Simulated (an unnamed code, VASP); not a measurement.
# YB2: VASP beside the unnamed code

One calculation is typed for both programs; each brings its own data sets and cutoff. How far apart do they land? The cell comes out of the VASP series on this material, whose earlier steps may have relaxed, scaled or displaced it; both programs get it as it stands.

Calculated with the unnamed code; plane waves, with VASP 6.6.1 beside it; relaxation of cell and atoms at PBE.

### Step 1. Starting point

It takes space group P6/mmm (No. 191, hexagonal). Conventional cell: a = 3.295 Å, b = 3.295 Å, c = 3.856 Å, α = 90.00°, β = 90.00°, γ = 120.00°. Y has 12 B at 2.71 Å nearest. B has 3 B at 1.90 Å and 6 Y at 2.71 Å nearest. Farther neighbours are not listed.

Structure file:

```
Y B
1.0
     3.29519    0.00000    0.00000
    -1.64760    2.85372    0.00000
     0.00000    0.00000    3.85569
Y B
1 2
Direct
  0.00000 0.00000 0.00000
  0.66667 0.33333 0.50000
  0.33333 0.66667 0.50000
```

### Step 2. VASP: relaxation of cell and atoms, PBE

The relaxed volume is the usual yardstick between codes: its relative difference is about their pressure difference at one cell divided by the bulk modulus.

Lines of VASP's logs that name or quote its potential files are left out.

File INCAR:

```
SYSTEM = YB2
PREC = Accurate
ENCUT = 450
EDIFF = 1E-06
NELM = 100
ISMEAR = 1
SIGMA = 0.15
LREAL = .FALSE.
ALGO = Normal
GGA = PE
NBANDS = 14
LASPH = .TRUE.
LORBIT = 11
LWAVE = .FALSE.
LCHARG = .FALSE.
KPAR = 4
IBRION = 2
NSW = 50
ISIF = 3
EDIFFG = -0.006
```

File POSCAR:

```
YB2
1.0
    3.2951943412      0.0000000000      0.0000000000
   -1.6475971706      2.8537220099      0.0000000000
    0.0000000000      0.0000000000      3.8556937807
Y B
1 2
Direct
    0.0000000000      0.0000000000      0.0000000000
    0.6666666667      0.3333333333      0.5000000000
    0.3333333333      0.6666666667      0.5000000000
```

File KPOINTS:

```
Automatic mesh
0
Gamma
12 12 10
0 0 0
```

Potentials, in the order of the species: Y_sv and B (PBE family, release 64).

The run is started by

```console
> mpirun -np 4 vasp_std
```

Numbers of over 12 decimals in the logs are rounded to 6 here.

Output:

```text
[banner, memory and clock lines left out]
running    4 mpi-ranks, on    1 nodes
 distrk:  each k-point on    1 cores,    4 groups
 distr:  one band on    1 cores,    1 groups

 POSCAR found type information on POSCAR Y B
 POSCAR found :  2 types and       3 ions
 LDA part: xc-table for (Slater+PW92), standard interpolation
 POSCAR, INCAR and KPOINTS ok, starting setup
 FFT: planning ... GRIDC
 FFT: planning ... GRID_SOFT
 FFT: planning ... GRID
 WAVECAR not read
 entering main loop
       N       E                     dE             d eps       ncg     rms          rms(c)
DAV:   1     0.360269095914E+02    0.36027E+02   -0.76439E+03  3200   0.103E+03
DAV:   2    -0.216223941927E+02   -0.57649E+02   -0.54005E+02  4030   0.210E+02
DAV:   3    -0.236070137190E+02   -0.19846E+01   -0.19712E+01  4756   0.305E+01
DAV:   4    -0.236564549778E+02   -0.49441E-01   -0.49430E-01  3854   0.458E+00
DAV:   5    -0.236581382830E+02   -0.16833E-02   -0.16833E-02  4802   0.604E-01    0.348E+01
DAV:   6    -0.216654147003E+02    0.19927E+01   -0.38882E+00  4132   0.114E+01    0.280E+01
DAV:   7    -0.216254434022E+02    0.39971E-01   -0.14373E+00  4814   0.706E+00    0.126E+01
DAV:   8    -0.216226543567E+02    0.27890E-02   -0.63182E-01  4018   0.518E+00    0.331E+00
DAV:   9    -0.215800667252E+02    0.42588E-01   -0.16332E-01  3912   0.254E+00    0.653E-01
DAV:  10    -0.215790227722E+02    0.10440E-02   -0.75631E-03  3844   0.694E-01    0.369E-01
DAV:  11    -0.215790499289E+02   -0.27157E-04   -0.41897E-04  4088   0.166E-01    0.289E-02
DAV:  12    -0.215790457405E+02    0.41884E-05   -0.17472E-05  4010   0.294E-02    0.182E-02
DAV:  13    -0.215790452490E+02    0.49150E-06   -0.39113E-06  4322   0.122E-02
   1 F= -.21579045E+02 E0= -.21579447E+02  d E =-.215790E+02
 curvature:   0.00 expect dE= 0.000E+00 dE for cont linesearch  0.000E+00
 trial: gam= 0.00000 g(F)=  0.118E-50 g(S)=  0.282E-06 ort = 0.000E+00 (trialstep = 0.100E+01)
 search vector abs. value=  0.282E-06
 reached required accuracy - stopping structural energy minimisation
```

From OUTCAR (step 2):

```text
ion  position               nearest neighbor table
   1  0.000  0.000  0.000-   2 2.71   3 2.71   2 2.71   3 2.71   2 2.71   2 2.71   3 2.71   3 2.71
                             2 2.71   2 2.71   3 2.71   3 2.71
   2  0.667  0.333  0.500-   3 1.90   3 1.90   3 1.90   1 2.71   1 2.71   1 2.71   1 2.71   1 2.71
                             1 2.71
   3  0.333  0.667  0.500-   2 1.90   2 1.90   2 1.90   1 2.71   1 2.71   1 2.71   1 2.71   1 2.71
                             1 2.71

  LATTYP: Found a hexagonal cell.
 ALAT       =     3.2951943412
 C/A-ratio  =     1.1700960191

 Subroutine GETGRP returns: Found 24 space group operations
 (whereof 24 operations were pure point group operations)

The static configuration has the point symmetry D_6h.

 Found    114 irreducible k-points:

   k-points           NKPTS =    114   k-points in BZ     NKDIM =    114   number of bands    NBANDS=     14

   dimension x,y,z NGX =    24 NGY =   24 NGZ =   28
   dimension x,y,z NGXF=    48 NGYF=   48 NGZF=   56

   ENCUT  =  450.0 eV  33.07 Ry    5.75 a.u.   5.70  5.70  6.67*2*pi/ulx,y,z

   NELECT =      17.0000    total number of electrons

 k-points in reciprocal lattice and weights: Automatic mesh
   0.00000000  0.00000000  0.00000000       0.001
   0.08333333  0.00000000  0.00000000       0.004
   0.16666667  0.00000000  0.00000000       0.004
   0.25000000  0.00000000  0.00000000       0.004
   0.33333333  0.00000000  0.00000000       0.004
   0.41666667  0.00000000  0.00000000       0.004
   0.50000000  0.00000000  0.00000000       0.002
   0.08333333  0.08333333  0.00000000       0.004
   0.16666667  0.08333333  0.00000000       0.008
[...]
0.33333333  0.25000000  0.50000000       0.008
   0.33333333  0.33333333  0.50000000       0.001

 average (electrostatic) potential at core
       1 -34.0109       2 -26.5289       3 -26.5289

 E-fermi :   5.0168

 k-point     1 :       0.0000    0.0000    0.0000
  band No.  band energies     occupation
    ...
      5      -5.6577      2.00000
      6       3.8024      2.00000
      7       4.3593      2.00000
      8       4.3593      2.00000
      9       4.4051      2.00000
     10      10.3171      0.00000
     11      10.4172      0.00000
     12      10.4172      0.00000
     13      10.8207      0.00000
     14      10.8223      0.00000

 k-point     2 :       0.0833    0.0000    0.0000
  band No.  band energies     occupation
    ...
      5      -5.5253      2.00000
      6       3.7159      2.00000
      7       3.9028      2.00000
      8       4.3177      2.00000
      9       4.5657      2.00018
     10       9.6153      0.00000
     11      10.0817      0.00000
     12      10.7152      0.00000
     13      10.9030      0.00000
     14      11.0173      0.00000

 k-point     3 :       0.1667    0.0000    0.0000
  band No.  band energies     occupation
    ...
      5      -5.1451      2.00000
      6       2.8667      2.00000
      7       3.5009      2.00000
      8       4.1832      2.00000
      9       4.9438      1.72566
     10       8.7458      0.00000
     11       9.9986      0.00000
     12      10.4476      0.00000
     13      10.5970      0.00000
     14      11.6882      0.00000

  Total        0.0027388      0.0027388     -0.0015835      0.0000000      0.0000000      0.0000000
  in kB        0.1210246      0.1210246     -0.0699735      0.0000000      0.0000000      0.0000000
  external PRESSURE =       0.0573585 kB  Pullay stress =       0.0000000 kB

  energy-cutoff  :      450.00
  volume of cell :       36.26
      direct lattice vectors                 reciprocal lattice vectors
     3.295194341  0.000000000  0.000000000     0.303472238  0.175209778  0.000000000
    -1.647597171  2.853722010  0.000000000     0.000000000  0.350419556  0.000000000
     0.000000000  0.000000000  3.855693781     0.000000000  0.000000000  0.259356696

 POSITION                                       TOTAL-FORCE (eV/Angst)
 -----------------------------------------------------------------------------------
      0.00000      0.00000      0.00000        -0.000000      0.000000      0.000000
      1.64760      0.95124      1.92785         0.000000     -0.000000      0.000000
     -0.00000      1.90248      1.92785        -0.000000      0.000000      0.000000
 -----------------------------------------------------------------------------------
    total drift:                               -0.000000      0.000000      0.000000

  FREE ENERGIE OF THE ION-ELECTRON SYSTEM (eV)
  ---------------------------------------------------
  free  energy   TOTEN  =       -21.5790452490 eV

  energy  without entropy=      -21.5802515918  energy(sigma->0) =      -21.57944736

 reached required accuracy - stopping structural energy minimisation

 total charge
# of ion       s       p       d       f       tot
--------------------------------------------------
    1        2.204   6.558   1.211   0.059  10.033
    2        0.657   1.137   0.000   0.000   1.794
    3        0.657   1.137   0.000   0.000   1.794
--------------------------------------------------
tot          3.519   8.831   1.211   0.059  13.621

[... 3 further parts left out ...]
```

This run has no spin polarisation. Its electron count is odd, so without a moment it is a metal by construction.

### Step 3. The unnamed code: relaxation of cell and atoms, PBE

The unnamed code runs on its default PAW (the set named soft_2) files.

The same cell, functional, mesh and smearing now go to the unnamed code, which takes its cutoff from its data sets.

File input.yaml:

```yaml
crystal:
  lattice:
    - [3.2951943412, 0.0, 0.0]
    - [-1.6475971706, 2.8537220099, 0.0]
    - [0.0, 0.0, 3.8556937807]
  atoms:
    - { symbol: "Y", position: [0.0, 0.0, 0.0] }
    - { symbol: B, position: [0.6666666667, 0.3333333333, 0.5] }
    - { symbol: B, position: [0.3333333333, 0.6666666667, 0.5] }
hamiltonian:
  xc: pbe
  pseudopotentials: { kind: paw }
kpoints:
  mp_grid: { grid: [12, 12, 10] }
scf:
  occupations: { method: methfessel_paxton, width: 0.15 }
relax:
  f_tol: 0.01
  max_steps: 60
  cell: { stress_tol: 0.05 }
output:
  forces: true
  stress: true
```

The run is started by

```console
> dft run input.yaml --threads 4 --pin off --max-ram 9216MiB --backend cpu --events-out ev --progress --plain --runs-dir out
```

Output:

```text
Engine: dft, aarch64-unknown-linux-gnu
Pseudopotentials: kind: paw
Pseudopotential: Y, paw, valence charge 11, recommended cutoff 420 eV (normal), Y.paw
Pseudopotential: B, paw, valence charge 3, recommended cutoff 420 eV (normal), B.paw
Functional definition: PBE
  parameter kappa = 0.804
  parameter beta = 0.066725
  exchange = pbe_x(kappa = kappa, mu = beta*pi^2/3)
  correlation = pbe_c(beta = beta)
Crystal: 3 atoms, lattice volume = 36.257 Å³
Basis set: ecut = 420 eV, 733 PW (Γ), exchange–correlation on 48×48×54 points (8 copies of the dense FFT grid, shifted against one another)
Bands: 13, of which v1, the nominal top of the filled ones, is band 9 counted from 1 (8 counted from 0)
Symmetry: 24 space group operations
Space group: P6/mmm (ITA 191), of the structure as read, at distance tolerance 3.3e-5 Å
k-points: 114 of 1440
Non-local potential: Y, projectors of the file, l = 0: 3, l = 1: 2, l = 2: 2, l = 3: 1
Non-local potential: B, projectors of the file, l = 0: 2, l = 1: 2, l = 2: 1
PAW form: soft (Blöchl's): semilocal exchange-correlation on the pseudo side does not see the compensation charge
PAW one-centre angular grid: Y, 590 points (default); XC on 64 Gauss nodes
PAW one-centre angular grid: B, 110 points (default); XC on 64 Gauss nodes
Initial density: superposition of atomic densities (neutral atoms: chi_scale 0, normalization atom), corrected by the library's trained network
Initial wavefunctions: pseudopotential atomic-orbital guess
Functional: x = pbe(κ = 0.804, μ = 0.219515), c = pbe(β = 0.066725)
SCF iter   1: F=—  HF=-4162.233573 eV  |F-HF|=—  |Δ(HF+E_count)|=         —  Δρ=2.13e-3  dr2=2.76e-3  ethr=1.77e-3  ⟨swp⟩=4.8  Hψ=7335  notcnv=0
preconditioner: auto → none  [metal: Δε(μ)=0.053 eV  Ē_g=15.541 eV  σ=0.150 eV  W_gap=0.30  n_scr=8 (ndim 8)  ℏωp=23.9 eV  f_vac=0.000  D(μ)=0.79/eV (n_scr^D=2)  sad-step TF]
SCF iter   2: F=—  HF=-4162.233575 eV  |F-HF|=—  |Δ(HF+E_count)|=   2.10e-6  S|Δr|=    0.00e0  Δρ=1.20e-3  dr2=7.15e-4  ethr=1.62e-5  ⟨swp⟩=2.1  Hψ=2933  notcnv=0
SCF iter   3: F=—  HF=-4162.233511 eV  |F-HF|=—  |Δ(HF+E_count)|=   6.33e-5  S|Δr|=    0.00e0  Δρ=3.37e-4  dr2=6.24e-5  ethr=4.20e-6  ⟨swp⟩=2.8  Hψ=2400  notcnv=0
SCF iter   4: F=—  HF=-4162.233494 eV  |F-HF|=—  |Δ(HF+E_count)|=   1.76e-5  S|Δr|=    0.00e0  Δρ=8.39e-5  dr2=2.09e-6  ethr=3.67e-7  ⟨swp⟩=2.6  Hψ=2346  notcnv=0
SCF iter   5: F=—  HF=-4162.233493 eV  |F-HF|=—  |Δ(HF+E_count)|=   3.93e-7  S|Δr|=    0.00e0  Δρ=2.29e-5  dr2=1.86e-7  ethr=1.23e-8  ⟨swp⟩=2.0  Hψ=2425  notcnv=0
SCF iter   6: F=-4162.233493 eV  HF=-4162.233493 eV  |F-HF|=6.06e-9  |Δ(HF+E_count)|=   7.21e-8  S|Δr|=    0.00e0  Δρ=4.41e-6  dr2=7.47e-9  ethr=5.88e-10  ⟨swp⟩=4.0  Hψ=4338  notcnv=0
SCF 1 converged in 6 iterations: F = -4162.233493 eV  dr2 = 7.47e-9
  greatest PAW one-centre occupation: 0.993 electrons in one spin orbital (limit 2), on the Y atom at site 0 (counted from 0), in its partial waves of l = 0
relax step   1: F+E_penalty+E_count = -4162.23349340 eV  Δ(F+E_penalty+E_count) = +0.000e0 eV  max|allowed force component| = 1.234e-16 eV/Å  Δτ_max = 0.0000 Å  P = +0.147 GPa  Ω = 36.257 Å³  (6 SCF iters, dr2 threshold 1.00e-7 eV, accepted)
[...]
relax step   2: F+E_penalty+E_count = -4162.23341830 eV  Δ(F+E_penalty+E_count) = +7.510e-5 eV  max|allowed force component| = 3.947e-16 eV/Å  Δτ_max = 0.0000 Å  P = -0.158 GPa  Ω = 36.324 Å³  energy of the carried Pulay correction = -5.579e-5 eV  (4 SCF iters, dr2 threshold 9.30e-8 eV, rejected (line search))
[...]
relax step   3: F+E_penalty+E_count = -4162.23347770 eV  Δ(F+E_penalty+E_count) = +1.570e-5 eV  max|allowed force component| = 1.542e-16 eV/Å  Δτ_max = 0.0000 Å  P = -0.029 GPa  Ω = 36.296 Å³  energy of the carried Pulay correction = -2.990e-5 eV  (5 SCF iters, accepted)
[...]
relax step   4: F+E_penalty+E_count = -4162.23348335 eV  Δ(F+E_penalty+E_count) = -5.643e-6 eV  max|allowed force component| = 1.480e-16 eV/Å  Δτ_max = 0.0000 Å  P = -0.000 GPa  Ω = 36.289 Å³  energy of the carried Pulay correction = -2.597e-5 eV  (4 SCF iters, dr2 threshold 6.53e-9 eV, accepted)
[...]
relax step   5: F+E_penalty+E_count = -4162.23351133 eV  Δ(F+E_penalty+E_count) = -2.799e-5 eV  max|allowed force component| = 1.357e-16 eV/Å  Δτ_max = 0.0000 Å  P = +0.001 GPa  Ω = 36.289 Å³  stress off target by 1.11e-2 GPa  SCF on the basis re-selected at this cell (its energy is not comparable with the rows above)  (4 SCF iters)
basis re-selected at this cell: Δ(F+E_penalty+E_count) = -2.799e-5 eV, ΔP = +0.001 GPa vs the last step (what re-selecting the basis moved, of the pressure what is left beyond the Pulay correction that the steps carried, after the strain that the cell walked since its last selection, with what the two solves' SCF thresholds leave and, on support functions, any second-order correction that the steps lacked; it is no m [...]
SCF converged after 4 iterations
Stability not checked: this state was not tested for a lower state beside it, because cold or Methfessel-Paxton smearing, or corrected tetrahedra, fill the levels in a way that the test cannot read (fill_not_monotonic; see scf.lower_state_search)
Free energy (F): -4162.233511 eV
Harris-Foulkes:  -4162.233511 eV  (|F-HF|=3.64e-12)
Internal energy: -4162.234688 eV  (E = F + TS)
E sigma→0 (E₀):  -4162.233806 eV
Entropy (-TS):   0.001177 eV (0.392 meV/atom)
Fermi energy:    11.978755 eV
--- Per-component energies (eV) ---
  E_band       = -39.969775
  E_kinetic    = 403.549481
  E_local      = -489.589355  (includes V_loc(G=0)·N_el)
  E_nonlocal   = 72.103563
  E_hartree    = 155.093101
  E_xc         = -239.192408
  E_vxc        = -277.614051  (∫ρ·V_xc dr)
  E_paw        = -2982.510767  (= ΣΔE_a)
  E_vpaw       = -58.605577  (= ΣTr[D̂ρ^β])
  E_aug_tail   = -0.000002  (compensation charges beyond the density's cutoff)
  E_ewald      = -1081.688301
  E_smearing   = 0.001177  (= −TS)
  E_closure    = 0.000000  (closes the sum)
  Σ components = -4162.233511   (vs F -4162.233511, Δ=0.00e0)
--- Forces (eV/Å), atoms counted from 1 ---
  atom   1  Y      0.00000000    -0.00000000     0.00000000
  atom   2  B      0.00000000     0.00000000     0.00000000
  atom   3  B      0.00000000    -0.00000000     0.00000000
  max |Σ_I F_I| component: 7.40e-17 eV/Å
--- Stress (GPa, compression-positive) ---
        0.006734       0.000000       0.000000
        0.000000       0.006734       0.000000
        0.000000       0.000000      -0.011061
  P = ⅓ Tr σ = 0.0008 GPa (0.008 kbar)
--- Relaxed structure (4 steps of the walk, 3 accepted, 1 SCFs on fresh bases) ---
  F+E_penalty+E_count = -4162.23351133 eV   max|allowed force component| = 1.357e-16 eV/Å   (the final SCF, on the basis selected at the relaxed cell)
  cell:  # Å, volume = 36.2894 Å³
    - [3.295814, 0, 0]
    - [-1.647907, 2.854259, 0]
    - [0, 0.0, 3.857655]
  atoms:
    - { symbol: Y, position: [0, 0, 0] }
    - { symbol: B, position: [0.666667, 0.333333, 0.500000] }
    - { symbol: B, position: [0.333333, 0.666667, 0.500000] }
```

Run time: 5.3 s. Hardware: 4 threads of Arm Neoverse N1, shared host; peak memory 0.45 GiB.

### Step 4. Comparison

Known differences besides the PAW data sets themselves: both relaxations stop at a tolerance, which leaves soft axes loose, and VASP keeps its plane-wave basis; the cutoff is 420 eV in the unnamed code and 450 eV in VASP; the unnamed code adds a Pulay correction to the stress that steers its cell, VASP none. Total energies have different zeros and are not compared.

Both answers:

```
                                         quantity  unnamed  VASP  difference
                                      volume (Å³)   36.29  36.26     +0.09 %
edge a after relaxation, in the typed setting (Å)   3.296  3.295     +0.02 %
edge c after relaxation, in the typed setting (Å)   3.858  3.856     +0.05 %
```

The walks stopped with 0.00 GPa left in the unnamed code and 0.01 GPa in VASP; each walk ends within a tolerance, so the volume difference is uncertain by about these residues over the bulk modulus, most in soft cells.

### Step 5. Summary of results

```yaml
difference_in_volume_relaxation_of_cell_and_atoms_pbe: 0.089 %
```

In words: The difference in volume is 0.089 % (relaxation of cell and atoms, PBE), within the 1.2 % picked in this series as the mark of a large difference, as far as the stopping tolerances let one tell. How closely two codes agree says nothing of how well the functional describes the real material.

[Lines on the potential files, build, host, timing and source positions are cut from VASP's logs without a mark.]

[Logs are printed without paths, hosts, clocks, repeated set-up lines and the standing remarks that a program may print on its own settings, such as how far it seeks lower states.]

[Hosts, paths, dates, database ids (printed as entryN), source tags and the programs' standing remarks are cut or masked in the printed files.]
